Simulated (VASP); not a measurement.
# GdAl (Pm-3m) in VASP: notebook, part 2 of 2

VASP 6.6.1. The steps go on from the part before.

### 3 Single point, r2SCAN, collinear spin, ferromagnetic start (17.67 Å³/atom)

This run uses another cell than the first one, of 17.67 Å³/atom.

The input, POSCAR:

```
GdAl
1.0
    3.2815086829      0.0000000000      0.0000000000
    0.0000000000      3.2815086829      0.0000000000
    0.0000000000      0.0000000000      3.2815086829
Gd Al
1 1
Direct
    0.0000000000      0.0000000000      0.0000000000
    0.5000000000      0.5000000000      0.5000000000
```

The input, INCAR.step1:

```
PREC = Accurate ; ENCUT = 520
ISMEAR = -1 ; SIGMA = 0.05
LREAL = False ; LASPH = True
NELM = 150 ; ISPIN = 2
MAGMOM = 7 0 ; LMAXMIX = 6
NBANDS = 22 ; GGA = PE
ALGO = Normal ; EDIFF = 1E-4
LWAVE = True ; LCHARG = False
```

The input, INCAR.step2:

```
PREC = Accurate ; ENCUT = 520
EDIFF = 1E-7 ; ISMEAR = -1
SIGMA = 0.05 ; LREAL = False
LASPH = True ; NELM = 150
ALGO = Normal ; ISIF = 2
LWAVE = False ; LCHARG = True
ISPIN = 2 ; MAGMOM = 7 0
LORBIT = 11 ; LMAXMIX = 6
METAGGA = R2SCAN ; LMIXTAU = True
LELF = True ; LVHAR = True
NBANDS = 22 ; ISTART = 1
```

The input, KPOINTS:

```
Automatic mesh
0
Gamma
  9 9 9
```

Potentials or basis: VASP PAW PBE potentials, release 64 (Gd, Al).

The run is started by

```
$ cat potpaw_PBE.64/Gd/POTCAR potpaw_PBE.64/Al/POTCAR > POTCAR
$ cp INCAR.step1 INCAR
$ mpirun -np 1 vasp_std > vasp.out
$ cp INCAR.step2 INCAR
$ mpirun -np 1 vasp_std > vasp.out
```

Wall time 3 min (1 thread of AMD EPYC 9R45 (Zen 5), shared host); peak memory 0.17 GiB.

It converged, with:

```yaml
Free_energy: -47.5737 eV
Pressure: 32.4 GPa
Net_moment: 7.08 μB per cell
Site_moments: Gd +6.82; Al -0.04 μB
Valence_electrons_inside_the_program's_atomic_spheres: Gd 15.49; Al 0.93
```

Levels at points of the mesh, in eV from the Fermi level:
Spin up:
| k point | band 11 | band 12 | band 13 | band 14 | band 15 | band 16 | band 17 | band 18 |
| --- | --- | --- | --- | --- | --- | --- | --- | --- |
| (0.00, 0.00, 0.00) | -4.69 | -4.63 | -1.97 | -1.97 | 5.12 | 5.12 | 5.12 | 5.17 |
Spin down:
| k point | band 5 | band 6 | band 7 | band 8 | band 9 | band 10 |
| --- | --- | --- | --- | --- | --- | --- |
| (0.00, 0.00, 0.00) | -8.71 | -1.08 | -1.08 | 2.00 | 2.00 | 2.00 |

Caveat: the cell stands under pressure; the PAW data sets were made with another functional, which shifts forces and pressure a little; spin-orbit coupling is left out, which moves the levels of the heavy elements; semilocal functionals describe open f shells poorly, which spoils levels, moments and volumes.

### 4 Single point, r2SCAN, collinear spin, ferromagnetic start (19.10 Å³/atom)

This run uses another cell than the first one, of 19.10 Å³/atom.

The input, POSCAR:

```
GdAl
1.0
    3.3679035589      0.0000000000      0.0000000000
    0.0000000000      3.3679035589      0.0000000000
    0.0000000000      0.0000000000      3.3679035589
Gd Al
1 1
Direct
    0.0000000000      0.0000000000      0.0000000000
    0.5000000000      0.5000000000      0.5000000000
```

The input, INCAR.step1:

```
SYSTEM = GdAl
PREC = Accurate
ENCUT = 520
ISMEAR = -1
SIGMA = 0.05
LREAL = .FALSE.
LASPH = .TRUE.
NELM = 150
ISPIN = 2
MAGMOM = 7 0
LMAXMIX = 6
NBANDS = 22
GGA = PE
ALGO = Normal
EDIFF = 1E-4
LWAVE = .TRUE.
LCHARG = .FALSE.
```

The input, INCAR.step2:

```
SYSTEM = GdAl
PREC = Accurate
ENCUT = 520
EDIFF = 1E-6
ISMEAR = -1
SIGMA = 0.05
LREAL = .FALSE.
LASPH = .TRUE.
NELM = 150
ALGO = Normal
ISIF = 2
LWAVE = .FALSE.
LCHARG = .TRUE.
ISPIN = 2
MAGMOM = 7 0
LORBIT = 11
LMAXMIX = 6
METAGGA = R2SCAN
LMIXTAU = .TRUE.
LELF = .TRUE.
LVHAR = .TRUE.
NBANDS = 22
ISTART = 1
```

The input, KPOINTS:

```
Automatic mesh
0
G
  9 9 9
  0 0 0
```

Potentials or basis: VASP PAW PBE potentials, release 64 (Gd, Al).

The run is started by

```
$ cat potpaw_PBE.64/Gd/POTCAR potpaw_PBE.64/Al/POTCAR > POTCAR
$ cp INCAR.step1 INCAR
$ mpirun -np 1 vasp_std > vasp.out
$ cp INCAR.step2 INCAR
$ mpirun -np 1 vasp_std > vasp.out
```

OUTCAR:

```text
SYSTEM = GdAl
   PREC = Accurate
   ENCUT = 520
   EDIFF = 1E-6
   ISMEAR = -1
   LREAL = .FALSE.
   LASPH = .TRUE.
   NELM = 150
   ISIF = 2
   ISPIN = 2
   LORBIT = 11
   METAGGA = R2SCAN
   ISTART = 1

 ion  position               nearest neighbor table
   1  0.000  0.000  0.000-   2 2.92   2 2.92   2 2.92   2 2.92   2 2.92   2 2.92   2 2.92   2 2.92

   2  0.500  0.500  0.500-   1 2.92   1 2.92   1 2.92   1 2.92   1 2.92   1 2.92   1 2.92   1 2.92

  LATTYP: Found a simple cubic cell.
 ALAT       =     3.3679035589
[... 1419 lines left out ...]

 VOLUME and BASIS-vectors are now :
 -----------------------------------------------------------------------------
  energy-cutoff  :      520.00
  volume of cell :       38.20
      direct lattice vectors                 reciprocal lattice vectors
     3.367903559  0.000000000  0.000000000     0.296920616  0.000000000  0.000000000
     0.000000000  3.367903559  0.000000000     0.000000000  0.296920616  0.000000000
     0.000000000  0.000000000  3.367903559     0.000000000  0.000000000  0.296920616

 POSITION                                       TOTAL-FORCE (eV/Angst)
 -----------------------------------------------------------------------------------
      0.00000      0.00000      0.00000         0.000000      0.000000      0.000000
      1.68395      1.68395      1.68395         0.000000      0.000000      0.000000
 -----------------------------------------------------------------------------------
    total drift:                               -0.000000     -0.000000     -0.000000

  FREE ENERGIE OF THE ION-ELECTRON SYSTEM (eV)
  ---------------------------------------------------
  free  energy   TOTEN  =       -48.0458992192 eV

  energy  without entropy=      -48.0434519536  energy(sigma->0) =      -48.04467559

 total charge

# of ion       s       p       d       f       tot
--------------------------------------------------
    1        2.062   5.639   0.751   6.953  15.404
    2        0.468   0.424   0.000   0.000   0.892
--------------------------------------------------
tot          2.530   6.062   0.751   6.953  16.296

 magnetization (x)

# of ion       s       p       d       f       tot
--------------------------------------------------
    1       -0.001  -0.121   0.124   6.828   6.830
    2       -0.023  -0.022   0.000   0.000  -0.044
--------------------------------------------------
tot         -0.024  -0.142   0.124   6.828   6.786
```

OUTCAR.step1:

```text
SYSTEM = GdAl
   PREC = Accurate
   ENCUT = 520
   ISMEAR = -1
   LREAL = .FALSE.
   LASPH = .TRUE.
[... 1443 lines left out ...]
      0.00000      0.00000      0.00000         0.000000      0.000000      0.000000
      1.68395      1.68395      1.68395         0.000000      0.000000      0.000000
 -----------------------------------------------------------------------------------
    total drift:                               -0.000000     -0.000000     -0.000000

  FREE ENERGIE OF THE ION-ELECTRON SYSTEM (eV)
  ---------------------------------------------------
  free  energy   TOTEN  =       -15.7134973733 eV

  energy  without entropy=      -15.7083259635  energy(sigma->0) =      -15.71091167
```

Run time: 3.2 min. Hardware: 1 thread of AMD EPYC 9R45 (Zen 5), shared host; peak memory 0.2 GiB.

What came out:

```
Free energy                                           : -48.0459 eV
Pressure                                              : 20.8 GPa
Net moment                                            : 7.10 μB per cell
Site moments                                          : Gd +6.83; Al -0.04 μB
Valence electrons inside the program's atomic spheres : Gd 15.40; Al 0.89
```

Caveat: the cell stands under pressure; the PAW data sets were made with another functional, which shifts forces and pressure a little; spin-orbit coupling is left out, which moves the levels of the heavy elements; semilocal functionals describe open f shells poorly, which spoils levels, moments and volumes. The state reached can hang on the start; a lower one may exist.

### 5 Summary

```tsv
cell	gap on the mesh (eV)	pressure (GPa)	moment (μB)
a = 3.159 Å, 2 atoms	none	54.3	7.07
a = 3.282 Å, 2 atoms	none	32.4	7.08
a = 3.368 Å, 2 atoms	none	20.8	7.10
```

Alike in all rows: task single point; level r2SCAN; potentials or basis VASP PAW PBE potentials, release 64 (Gd, Al); spin collinear, ferromagnetic start; k mesh 9 × 9 × 9; cutoff (eV) 520; smearing fermi-dirac 0.05 eV.

Caveats: the cell stands under pressure; the PAW data sets were made with another functional, which shifts forces and pressure a little; spin-orbit coupling is left out, which moves the levels of the heavy elements; semilocal functionals describe open f shells poorly, which spoils levels, moments and volumes.

Total energies depend on the potentials used, so only differences within one code and one set of settings carry meaning.
